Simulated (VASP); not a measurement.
# Which magnetic order does MoPO5 take?

Aim: compare collinear orders of MoPO5. The start is a computed cell from the Materials Project.

Calculated with VASP 6.6.1; PBE, DFT+U (Mo d 2 eV), spin-polarised, from parallel moments; plane waves and PAW (Mo_sv, P, O), in the first sound run; inputs show where later runs differ.

### 1. The starting structure

It takes space group P4/n (No. 85, tetragonal). Conventional cell: a = 6.206 Å, b = 6.206 Å, c = 4.214 Å, α = 90.00°, β = 90.00°, γ = 90.00°. Nearest to Mo lie 5 O at 1.68 to 1.98 Å. Nearest to P lie 4 O at 1.53 Å. Nearest to O lie 1 P at 1.53 Å and 1 Mo at 1.98 Å. Nearest to O lie 1 Mo at 1.68 Å. Farther neighbours and most contacts between anions are not listed.

### 2. Magnetic order, start order ferro

Each run starts from other signs of the moments at the same geometry and cutoff; gentle mixing helps it keep them. Any wave vector in a name is a fraction of the reciprocal vectors of the first cell as typed.

The input, INCAR:

```
SYSTEM = MoPO5
PREC = Normal
ENCUT = 480
EDIFF = 1E-06
NELM = 150
ISMEAR = -1
SIGMA = 0.1
LREAL = .FALSE.
ALGO = Normal
GGA = PE
NBANDS = 61
ISPIN = 2
MAGMOM = 2 2 0 0 0 0 0 0 0 0 0 0 0 0
LDAU = .TRUE.
LDAUTYPE = 2
LDAUL = 2 -1 -1
LDAUU = 2 0 0
LDAUJ = 0 0 0
LDAUPRINT = 1
LASPH = .TRUE.
LMAXMIX = 4
LORBIT = 11
LWAVE = .FALSE.
LCHARG = .TRUE.
KPAR = 4
AMIX = 0.2
BMIX = 1E-04
AMIX_MAG = 0.8
BMIX_MAG = 1E-04
```

The input, POSCAR:

```
MoPO5
1.0
    6.2061305200      0.0000000000      0.0000000000
    0.0000000000      6.2061305200      0.0000000000
    0.0000000000      0.0000000000      4.2141989400
Mo P O
2 2 10
Direct
    0.0000000000      0.5000000000      0.8053726400
    0.5000000000      0.0000000000      0.1946273600
    0.5000000000      0.5000000000      0.5000000000
    0.0000000000      0.0000000000      0.5000000000
    0.6929131800      0.5558623400      0.7094239900
    0.0558623400      0.8070868200      0.7094239900
    0.9441376600      0.1929131800      0.7094239900
    0.3070868200      0.4441376600      0.7094239900
    0.5000000000      0.0000000000      0.7968613400
    0.0000000000      0.5000000000      0.2031386600
    0.1929131800      0.0558623400      0.2905760100
    0.5558623400      0.3070868200      0.2905760100
    0.4441376600      0.6929131800      0.2905760100
    0.8070868200      0.9441376600      0.2905760100
```

The input, KPOINTS:

```
Automatic mesh
0
Gamma
6 6 6
0 0 0
```

PAW data sets: Mo_sv, P and O (PBE family, release 64).

Launch:

```sh
> mpirun -np 4 vasp_std
```

What it wrote:

```text
[banner, memory and clock lines left out]
running    4 mpi-ranks, on    1 nodes
 distrk:  each k-point on    1 cores,    4 groups
 distr:  one band on    1 cores,    1 groups

 POSCAR found type information on POSCAR MoP O
 POSCAR found :  3 types and      14 ions
 LDA part: xc-table for (Slater+PW92), standard interpolation
 POSCAR, INCAR and KPOINTS ok, starting setup
 FFT: planning ... GRIDC
 FFT: planning ... GRID_SOFT
 FFT: planning ... GRID
 WAVECAR not read
 entering main loop
       N       E                     dE             d eps       ncg     rms          rms(c)
DAV:   1     0.796483126892E+03    0.79648E+03   -0.56144E+04 11376   0.149E+03
DAV:   2    -0.805278437078E+02   -0.87701E+03   -0.85202E+03 12809   0.402E+02
DAV:   3    -0.126611497577E+03   -0.46084E+02   -0.45693E+02 12543   0.961E+01
DAV:   4    -0.127300973859E+03   -0.68948E+00   -0.68672E+00 12936   0.120E+01
DAV:   5    -0.127315761353E+03   -0.14787E-01   -0.14776E-01 12371   0.162E+00    0.800E+01
DAV:   6    -0.109298459598E+03    0.18017E+02   -0.30910E+01 12039   0.288E+01    0.443E+01
DAV:   7    -0.106796046760E+03    0.25024E+01   -0.15873E+01 11937   0.195E+01    0.219E+01
DAV:   8    -0.106717133534E+03    0.78913E-01   -0.18368E+00 11803   0.745E+00    0.146E+01
DAV:   9    -0.106900627653E+03   -0.18349E+00   -0.70008E-01 11668   0.562E+00    0.600E+00
DAV:  10    -0.106638296524E+03    0.26233E+00   -0.54482E-01 11611   0.458E+00    0.200E+00
DAV:  11    -0.106632247056E+03    0.60495E-02   -0.10276E-01 11664   0.169E+00    0.817E-01
DAV:  12    -0.106632324831E+03   -0.77774E-04   -0.81249E-03 11712   0.462E-01    0.452E-01
DAV:  13    -0.106631675162E+03    0.64967E-03   -0.29220E-03 12280   0.340E-01    0.211E-01
DAV:  14    -0.106631680924E+03   -0.57614E-05   -0.11830E-03 12348   0.144E-01    0.768E-02
DAV:  15    -0.106631632314E+03    0.48610E-04   -0.19576E-04 12096   0.925E-02    0.354E-02
DAV:  16    -0.106631636597E+03   -0.42832E-05   -0.20162E-05 11908   0.207E-02    0.209E-02
DAV:  17    -0.106631636195E+03    0.40215E-06   -0.84612E-06 10928   0.139E-02
   1 F= -.10663164E+03 E0= -.10663143E+03  d E =-.421506E-03  mag=     2.0000
```

Wall time 2.9 min (4 MPI ranks of AMD EPYC 7R43, shared host); peak memory 2.2 GiB; 11 min of CPU time.

Lines that name or quote the potential files are left out of all logs, and their timing lines are given in words.

OUTCAR, selected parts (step 2):

```text
ion  position               nearest neighbor table
   1  0.000  0.500  0.805-  10 1.68   6 1.98   7 1.98   8 1.98   5 1.98  10 2.54
   2  0.500  0.000  0.195-   9 1.68  11 1.98  12 1.98  13 1.98  14 1.98   9 2.54
   3  0.500  0.500  0.500-   5 1.53   8 1.53  12 1.53  13 1.53
   4  0.000  0.000  0.500-   6 1.53   7 1.53  11 1.53  14 1.53
   5  0.693  0.556  0.709-   3 1.53   1 1.98
   6  0.056  0.807  0.709-   4 1.53   1 1.98
   7  0.944  0.193  0.709-   4 1.53   1 1.98
   8  0.307  0.444  0.709-   3 1.53   1 1.98
   9  0.500  0.000  0.797-   2 1.68   2 2.54
  10  0.000  0.500  0.203-   1 1.68   1 2.54
  11  0.193  0.056  0.291-   4 1.53   2 1.98
  12  0.556  0.307  0.291-   3 1.53   2 1.98
  13  0.444  0.693  0.291-   3 1.53   2 1.98
  14  0.807  0.944  0.291-   4 1.53   2 1.98

  LATTYP: Found a simple tetragonal cell.
 ALAT       =     6.2061305200
 C/A-ratio  =     0.6790380780

 Subroutine GETGRP returns: Found  8 space group operations
 (whereof  4 operations were pure point group operations)

The static configuration has the point symmetry S_4 .
 The point group associated with its full space group is C_4h.

 Found     44 irreducible k-points:

   k-points           NKPTS =     44   k-points in BZ     NKDIM =     44   number of bands    NBANDS=     61

   dimension x,y,z NGX =    36 NGY =   36 NGZ =   24
   dimension x,y,z NGXF=    72 NGYF=   72 NGZF=   48

   ENCUT  =  480.0 eV  35.28 Ry    5.94 a.u.  11.09 11.09  7.53*2*pi/ulx,y,z

   NELECT =      98.0000    total number of electrons

 k-points in reciprocal lattice and weights: Automatic mesh
   0.00000000  0.00000000  0.00000000       0.005
   0.16666667  0.00000000  0.00000000       0.019
   0.33333333  0.00000000  0.00000000       0.019
   0.50000000  0.00000000  0.00000000       0.009
   0.16666667  0.16666667  0.00000000       0.019
   0.33333333  0.16666667  0.00000000       0.019
  -0.33333333  0.16666667  0.00000000       0.019
   0.50000000  0.16666667  0.00000000       0.019
   0.33333333  0.33333333  0.00000000       0.019
[...]
0.50000000  0.33333333  0.50000000       0.019
   0.50000000  0.50000000  0.50000000       0.005

atom =   1  type =  1  l = 2

 onsite density matrix

spin component  1

  0.8558 -0.0000  0.0000 -0.0000  0.1595
 -0.0000  0.3235  0.0000 -0.0000 -0.0000
  0.0000  0.0000  0.4798  0.0000 -0.0000
 -0.0000 -0.0000  0.0000  0.3235 -0.0000
  0.1595 -0.0000 -0.0000 -0.0000  0.3695

spin component  2

  0.1484 -0.0000  0.0000  0.0000 -0.0358
 -0.0000  0.2876 -0.0000 -0.0000  0.0000
  0.0000 -0.0000  0.4581  0.0000  0.0000
  0.0000 -0.0000  0.0000  0.2876 -0.0000
 -0.0358  0.0000  0.0000 -0.0000  0.3014

 occupancies and eigenvectors

  o =  0.1404  v =  0.0000  0.0000  0.0000  0.0000  0.0000 -0.9761  0.0000  0.0000  0.0000 -0.2173      0.0000  0.0000  0.0000  0.0000  0.0000  0.0000  0.0000  0.0000  0.0000  0.0000
  o =  0.2876  v =  0.0000  0.0000  0.0000  0.0000  0.0000  0.0000 -0.0000  0.0000  1.0000  0.0000      0.0000  0.0000  0.0000  0.0000  0.0000  0.0000  0.0000  0.0000  0.0000  0.0000
  o =  0.2876  v =  0.0000  0.0000  0.0000  0.0000  0.0000  0.0000 -1.0000 -0.0000 -0.0000  0.0000      0.0000  0.0000  0.0000  0.0000  0.0000  0.0000  0.0000  0.0000  0.0000  0.0000
  o =  0.3094  v =  0.0000  0.0000  0.0000  0.0000  0.0000  0.2173  0.0000  0.0000  0.0000 -0.9761      0.0000  0.0000  0.0000  0.0000  0.0000  0.0000  0.0000  0.0000  0.0000  0.0000
  o =  0.3219  v =  0.2862  0.0000 -0.0000  0.0000 -0.9582  0.0000  0.0000  0.0000  0.0000  0.0000      0.0000  0.0000  0.0000  0.0000  0.0000  0.0000  0.0000  0.0000  0.0000  0.0000
  o =  0.3235  v =  0.0000  1.0000 -0.0000  0.0000  0.0000  0.0000  0.0000  0.0000  0.0000  0.0000      0.0000  0.0000  0.0000  0.0000  0.0000  0.0000  0.0000  0.0000  0.0000  0.0000
  o =  0.3235  v =  0.0000 -0.0000  0.0000  1.0000  0.0000  0.0000  0.0000  0.0000  0.0000  0.0000      0.0000  0.0000  0.0000  0.0000  0.0000  0.0000  0.0000  0.0000  0.0000  0.0000
  o =  0.4581  v =  0.0000  0.0000  0.0000  0.0000  0.0000  0.0000 -0.0000  1.0000 -0.0000  0.0000      0.0000  0.0000  0.0000  0.0000  0.0000  0.0000  0.0000  0.0000  0.0000  0.0000
  o =  0.4798  v =  0.0000  0.0000  1.0000 -0.0000 -0.0000  0.0000  0.0000  0.0000  0.0000  0.0000      0.0000  0.0000  0.0000  0.0000  0.0000  0.0000  0.0000  0.0000  0.0000  0.0000
  o =  0.9035  v = -0.9582  0.0000 -0.0000  0.0000 -0.2862  0.0000  0.0000  0.0000  0.0000  0.0000      0.0000  0.0000  0.0000  0.0000  0.0000  0.0000  0.0000  0.0000  0.0000  0.0000

atom =   2  type =  1  l = 2

 onsite density matrix

spin component  1

  0.8558 -0.0000 -0.0000  0.0000  0.1595
 -0.0000  0.3235  0.0000  0.0000  0.0000
 -0.0000  0.0000  0.4798  0.0000  0.0000
  0.0000  0.0000  0.0000  0.3235  0.0000
  0.1595  0.0000  0.0000  0.0000  0.3695

spin component  2

  0.1484  0.0000 -0.0000 -0.0000 -0.0358
  0.0000  0.2876 -0.0000  0.0000  0.0000
 -0.0000 -0.0000  0.4581  0.0000  0.0000
 -0.0000  0.0000  0.0000  0.2876  0.0000
 -0.0358  0.0000  0.0000  0.0000  0.3014

 occupancies and eigenvectors

  o =  0.1404  v =  0.0000  0.0000  0.0000  0.0000  0.0000 -0.9761  0.0000 -0.0000 -0.0000 -0.2173      0.0000  0.0000  0.0000  0.0000  0.0000  0.0000  0.0000  0.0000  0.0000  0.0000
  o =  0.2876  v =  0.0000  0.0000  0.0000  0.0000  0.0000  0.0000  1.0000  0.0000 -0.0000  0.0000      0.0000  0.0000  0.0000  0.0000  0.0000  0.0000  0.0000  0.0000  0.0000  0.0000
  o =  0.2876  v =  0.0000  0.0000  0.0000  0.0000  0.0000  0.0000  0.0000 -0.0000  1.0000 -0.0000      0.0000  0.0000  0.0000  0.0000  0.0000  0.0000  0.0000  0.0000  0.0000  0.0000
  o =  0.3094  v =  0.0000  0.0000  0.0000  0.0000  0.0000 -0.2173  0.0000  0.0000  0.0000  0.9761      0.0000  0.0000  0.0000  0.0000  0.0000  0.0000  0.0000  0.0000  0.0000  0.0000
  o =  0.3219  v =  0.2862  0.0000  0.0000 -0.0000 -0.9582  0.0000  0.0000  0.0000  0.0000  0.0000      0.0000  0.0000  0.0000  0.0000  0.0000  0.0000  0.0000  0.0000  0.0000  0.0000
  o =  0.3235  v =  0.0000 -0.0000 -0.0000  1.0000 -0.0000  0.0000  0.0000  0.0000  0.0000  0.0000      0.0000  0.0000  0.0000  0.0000  0.0000  0.0000  0.0000  0.0000  0.0000  0.0000
  o =  0.3235  v =  0.0000  1.0000 -0.0000  0.0000  0.0000  0.0000  0.0000  0.0000  0.0000  0.0000      0.0000  0.0000  0.0000  0.0000  0.0000  0.0000  0.0000  0.0000  0.0000  0.0000
  o =  0.4581  v =  0.0000  0.0000  0.0000  0.0000  0.0000  0.0000 -0.0000  1.0000  0.0000 -0.0000      0.0000  0.0000  0.0000  0.0000  0.0000  0.0000  0.0000  0.0000  0.0000  0.0000
  o =  0.4798  v =  0.0000  0.0000  1.0000  0.0000  0.0000  0.0000  0.0000  0.0000  0.0000  0.0000      0.0000  0.0000  0.0000  0.0000  0.0000  0.0000  0.0000  0.0000  0.0000  0.0000
  o =  0.9035  v = -0.9582  0.0000  0.0000 -0.0000 -0.2862  0.0000  0.0000  0.0000  0.0000  0.0000      0.0000  0.0000  0.0000  0.0000  0.0000  0.0000  0.0000  0.0000  0.0000  0.0000

 average (electrostatic) potential at core
       1 -78.9576       2 -78.9576       3 -86.0365       4 -86.0365       5 -71.1876
       6 -71.1876       7 -71.1876       8 -71.1876       9 -71.8768      10 -71.8768
      11 -71.1876      12 -71.1876      13 -71.1876      14 -71.1876

 E-fermi :   5.3780

 spin component 1
 k-point     1 :       0.0000    0.0000    0.0000
  band No.  band energies     occupation
    ...
     46       2.0012      1.00000
     47       2.0012      1.00000
     48       2.5409      1.00000
     49       4.0952      1.00000
     50       4.5041      0.99984
     51       6.5267      0.00001
     52       6.5267      0.00001
     53       6.5545      0.00001
     54       6.5545      0.00001
     55       7.1162      0.00000
    ...

 k-point     2 :       0.1667    0.0000    0.0000
  band No.  band energies     occupation
    ...
     46       1.9645      1.00000
     47       2.0210      1.00000
     48       2.5358      1.00000
     49       4.1335      1.00000
     50       4.5189      0.99981
     51       6.4204      0.00003
     52       6.4385      0.00002
     53       6.5265      0.00001
     54       6.5489      0.00001
     55       7.1772      0.00000
    ...

 k-point     3 :       0.3333    0.0000    0.0000
  band No.  band energies     occupation
    ...
     46       1.9252      1.00000
     47       2.1062      1.00000
     48       2.4737      1.00000
     49       4.2546      0.99999
     50       4.5141      0.99982
     51       6.2096      0.00024
     52       6.2178      0.00023
     53       6.5284      0.00001
     54       6.5398      0.00001
     55       7.3100      0.00000
    ...

 k-point     4 :       0.5000    0.0000    0.0000
  band No.  band energies     occupation
    ...
     46       1.9121      1.00000
     47       2.3022      1.00000
     48       2.3022      1.00000
     49       4.4162      0.99993
     50       4.4162      0.99993
     51       6.1067      0.00068
     52       6.1067      0.00068
     53       6.5332      0.00001
     54       6.5332      0.00001
     55       7.4419      0.00000
    ...

 k-point     5 :       0.1667    0.1667    0.0000
  band No.  band energies     occupation
    ...
     46       1.9687      1.00000
     47       2.0155      1.00000
     48       2.5342      1.00000
     49       4.1490      1.00000
     50       4.5175      0.99982
     51       6.4185      0.00003
     52       6.4288      0.00003
     53       6.4339      0.00003
     54       6.4420      0.00002
     55       7.2270      0.00000
    ...

 k-point     6 :       0.3333    0.1667    0.0000
  band No.  band energies     occupation
    ...
     46       1.9707      1.00000
     47       2.1215      1.00000
     48       2.4753      1.00000
     49       4.2230      0.99999
     50       4.4895      0.99986
     51       6.2117      0.00024
     52       6.2286      0.00020
     53       6.4225      0.00003
     54       6.4448      0.00002
     55       7.3476      0.00000
    ...

  Total        7.0227249      7.0227249      9.2641738      0.0000023      0.0000000      0.0000000
  in kB       69.3201344     69.3201344     91.4450987      0.0000230      0.0000000      0.0000000
  external PRESSURE =      76.6951225 kB  Pullay stress =       0.0000000 kB

  energy-cutoff  :      480.00
  volume of cell :      162.31
      direct lattice vectors                 reciprocal lattice vectors
     6.206130520  0.000000000  0.000000000     0.161130997  0.000000000  0.000000000
     0.000000000  6.206130520  0.000000000     0.000000000  0.161130997  0.000000000
     0.000000000  0.000000000  4.214198940     0.000000000  0.000000000  0.237293022

 POSITION                                       TOTAL-FORCE (eV/Angst)
 -----------------------------------------------------------------------------------
      0.00000      3.10307      3.39400        -0.000000      0.000000     -0.908755
      3.10307      0.00000      0.82020        -0.000000      0.000000      0.908755
      3.10307      3.10307      2.10710        -0.000000      0.000000      0.000000
      0.00000      0.00000      2.10710        -0.000000      0.000000      0.000000
      4.30031      3.44975      2.98965         0.233110      0.181393      0.319995
      0.34669      5.00889      2.98965         0.181393     -0.233110      0.319995
      5.85944      1.19724      2.98965        -0.181393      0.233110      0.319995
      1.90582      2.75638      2.98965        -0.233110     -0.181393      0.319995
      3.10307      0.00000      3.35813        -0.000000      0.000000     -1.027856
      0.00000      3.10307      0.85607        -0.000000      0.000000      1.027856
      1.19724      0.34669      1.22455         0.233110      0.181393     -0.319995
      3.44975      1.90582      1.22455         0.181393     -0.233110     -0.319995
      2.75638      4.30031      1.22455        -0.181393      0.233110     -0.319995
      5.00889      5.85944      1.22455        -0.233110     -0.181393     -0.319995
 -----------------------------------------------------------------------------------
    total drift:                                0.000000      0.000000      0.000000

  FREE ENERGIE OF THE ION-ELECTRON SYSTEM (eV)
  ---------------------------------------------------
  free  energy   TOTEN  =      -106.6316361947 eV

  energy  without entropy=     -106.6312146887  energy(sigma->0) =     -106.63142544

 total charge
# of ion       s       p       d       tot
------------------------------------------
    1        2.353   6.295   3.773  12.420
    2        2.353   6.295   3.773  12.420
    3        0.906   1.531   0.000   2.437
    4        0.906   1.531   0.000   2.437
    5        1.567   3.634   0.000   5.201
    6        1.567   3.634   0.000   5.201
    7        1.567   3.634   0.000   5.201
    8        1.567   3.634   0.000   5.201
    9        1.607   3.429   0.000   5.036
   10        1.607   3.429   0.000   5.036
   11        1.567   3.634   0.000   5.201
   12        1.567   3.634   0.000   5.201
   13        1.567   3.634   0.000   5.201
   14        1.567   3.634   0.000   5.201
--------------------------------------------------
tot         22.266  51.580   7.545  81.391

 magnetization (x)
# of ion       s       p       d       tot
------------------------------------------
    1        0.006   0.007   0.866   0.879
    2        0.006   0.007   0.866   0.879
    3        0.003   0.007   0.000   0.010
    4        0.003   0.007   0.000   0.010
    5        0.001   0.021   0.000   0.021
    6        0.001   0.021   0.000   0.021
    7        0.001   0.021   0.000   0.021
    8        0.001   0.021   0.000   0.021
    9       -0.001  -0.050   0.000  -0.051
   10       -0.001  -0.050   0.000  -0.051
   11        0.001   0.021   0.000   0.021
   12        0.001   0.021   0.000   0.021
   13        0.001   0.021   0.000   0.021
   14        0.001   0.021   0.000   0.021
--------------------------------------------------
tot          0.022   0.092   1.731   1.845

[... 6 further parts left out ...]
```

The magnetic state follows from one typed start and may not be the lowest. The gap is read on the k-mesh alone, so it is an upper bound where the band edges lie off the mesh.

Numbers from this step:

| Item | Value |
| --- | --- |
| electronic cycles | 17 |
| electrons | 98 |
| free energy (TOTEN) | -106.6316 eV |
| energy at zero smearing | -106.6314 eV |
| Fermi energy | 5.378 eV |
| moment of the cell, from the last line of the log | 2 μB |
| metallic | no |
| gap on the k-mesh | 1.449 eV |
| least direct gap on the k-mesh | 1.691 eV |

Spin moment in the PAW sphere by atom:

```csv
atom,spin moment in the PAW sphere (μB)
Mo1,0.879
Mo2,0.879
P3,0.010
P4,0.010
O5,0.021
O6,0.021
O7,0.021
O8,0.021
O9,-0.051
O10,-0.051
O11,0.021
O12,0.021
O13,0.021
O14,0.021
```

Force by atom:

```csv
atom,x (eV/Å),y (eV/Å),z (eV/Å),size
Mo1,0.00,0.00,-0.91,0.91
Mo2,0.00,0.00,0.91,0.91
P3,0.00,0.00,0.00,0.00
P4,0.00,0.00,0.00,0.00
O5,0.23,0.18,0.32,0.44
O6,0.18,-0.23,0.32,0.44
O7,-0.18,0.23,0.32,0.44
O8,-0.23,-0.18,0.32,0.44
O9,0.00,0.00,-1.03,1.03
O10,0.00,0.00,1.03,1.03
O11,0.23,0.18,-0.32,0.44
O12,0.18,-0.23,-0.32,0.44
O13,-0.18,0.23,-0.32,0.44
O14,-0.23,-0.18,-0.32,0.44
```

Spin density in the ac plane at fractional y = 0.000, with atoms of Mo and P and O within 0.2 Å of it.

Ten even steps from '0' (-0.08 e/Å³) to '9' (0.42 e/Å³), each cell a mean:
```
11111111111111111
11111110001111111
11111110001111111
11111111111111111
11111111111111111
11111111111111111
11111111111111111
11221112321112211
11111125983111111
11111112432111111
11111111111111111
```
Columns run along a (6.2 Å), rows up along c (4.2 Å). Atoms in or near the plane, at fractional coordinates: Mo at (0.50, 0.19), P at (0.00, 0.50), O at (0.50, 0.80).

Valence density in the ac plane at fractional y = 0.000, with atoms of Mo and P and O within 0.2 Å of it. It is the smooth field of the valence electrons, not physical close to the nuclei.

Values in e/Å³, 6 rows by 16 columns, each cell a mean:
```
0.1 0.1 0.1 0.0 0.1 0.2 0.9 3.4 4.5 2.0 0.4 0.1 0.0 0.0 0.1 0.1
0.4 0.3 0.2 0.1 0.0 0.2 0.9 3.9 5.2 2.1 0.4 0.1 0.0 0.1 0.2 0.4
0.1 0.5 0.5 0.3 0.1 0.1 0.2 0.4 0.5 0.3 0.1 0.1 0.2 0.4 0.5 0.3
0.4 1.2 2.2 2.5 1.2 0.4 0.5 1.4 1.8 0.9 0.4 0.7 2.0 2.6 1.7 0.7
0.3 0.8 2.4 3.4 1.7 0.7 2.3 6.0 6.8 4.3 1.1 1.0 2.7 3.3 1.4 0.5
0.1 0.1 0.3 0.4 0.3 0.3 1.2 3.4 4.0 2.3 0.5 0.2 0.3 0.3 0.2 0.1
```
Columns run along a (6.2 Å), rows up along c (4.2 Å). Atoms in or near the plane, at fractional coordinates: Mo at (0.50, 0.19), P at (0.00, 0.50), O at (0.50, 0.80).

The largest moment at the end is 0.88 μB, and the moments of the cell sum to 2.00 μB.

(Continued in part 2 of 2.)

[Lines on the potential files, build, host, timing and source positions are cut from VASP's logs without a mark.]

[Logs are printed without paths, hosts, clocks, repeated set-up lines and the standing remarks that a program may print on its own settings, such as how far it seeks lower states.]

[Hosts, paths, dates, database ids (printed as entryN), source tags and the programs' standing remarks are cut or masked in the printed files.]

[Runs that stopped without an error message from VASP are left out.]

[In band tables of VASP the shares of atoms and orbitals are scaled to a sum of 1 inside the atoms' spheres.]
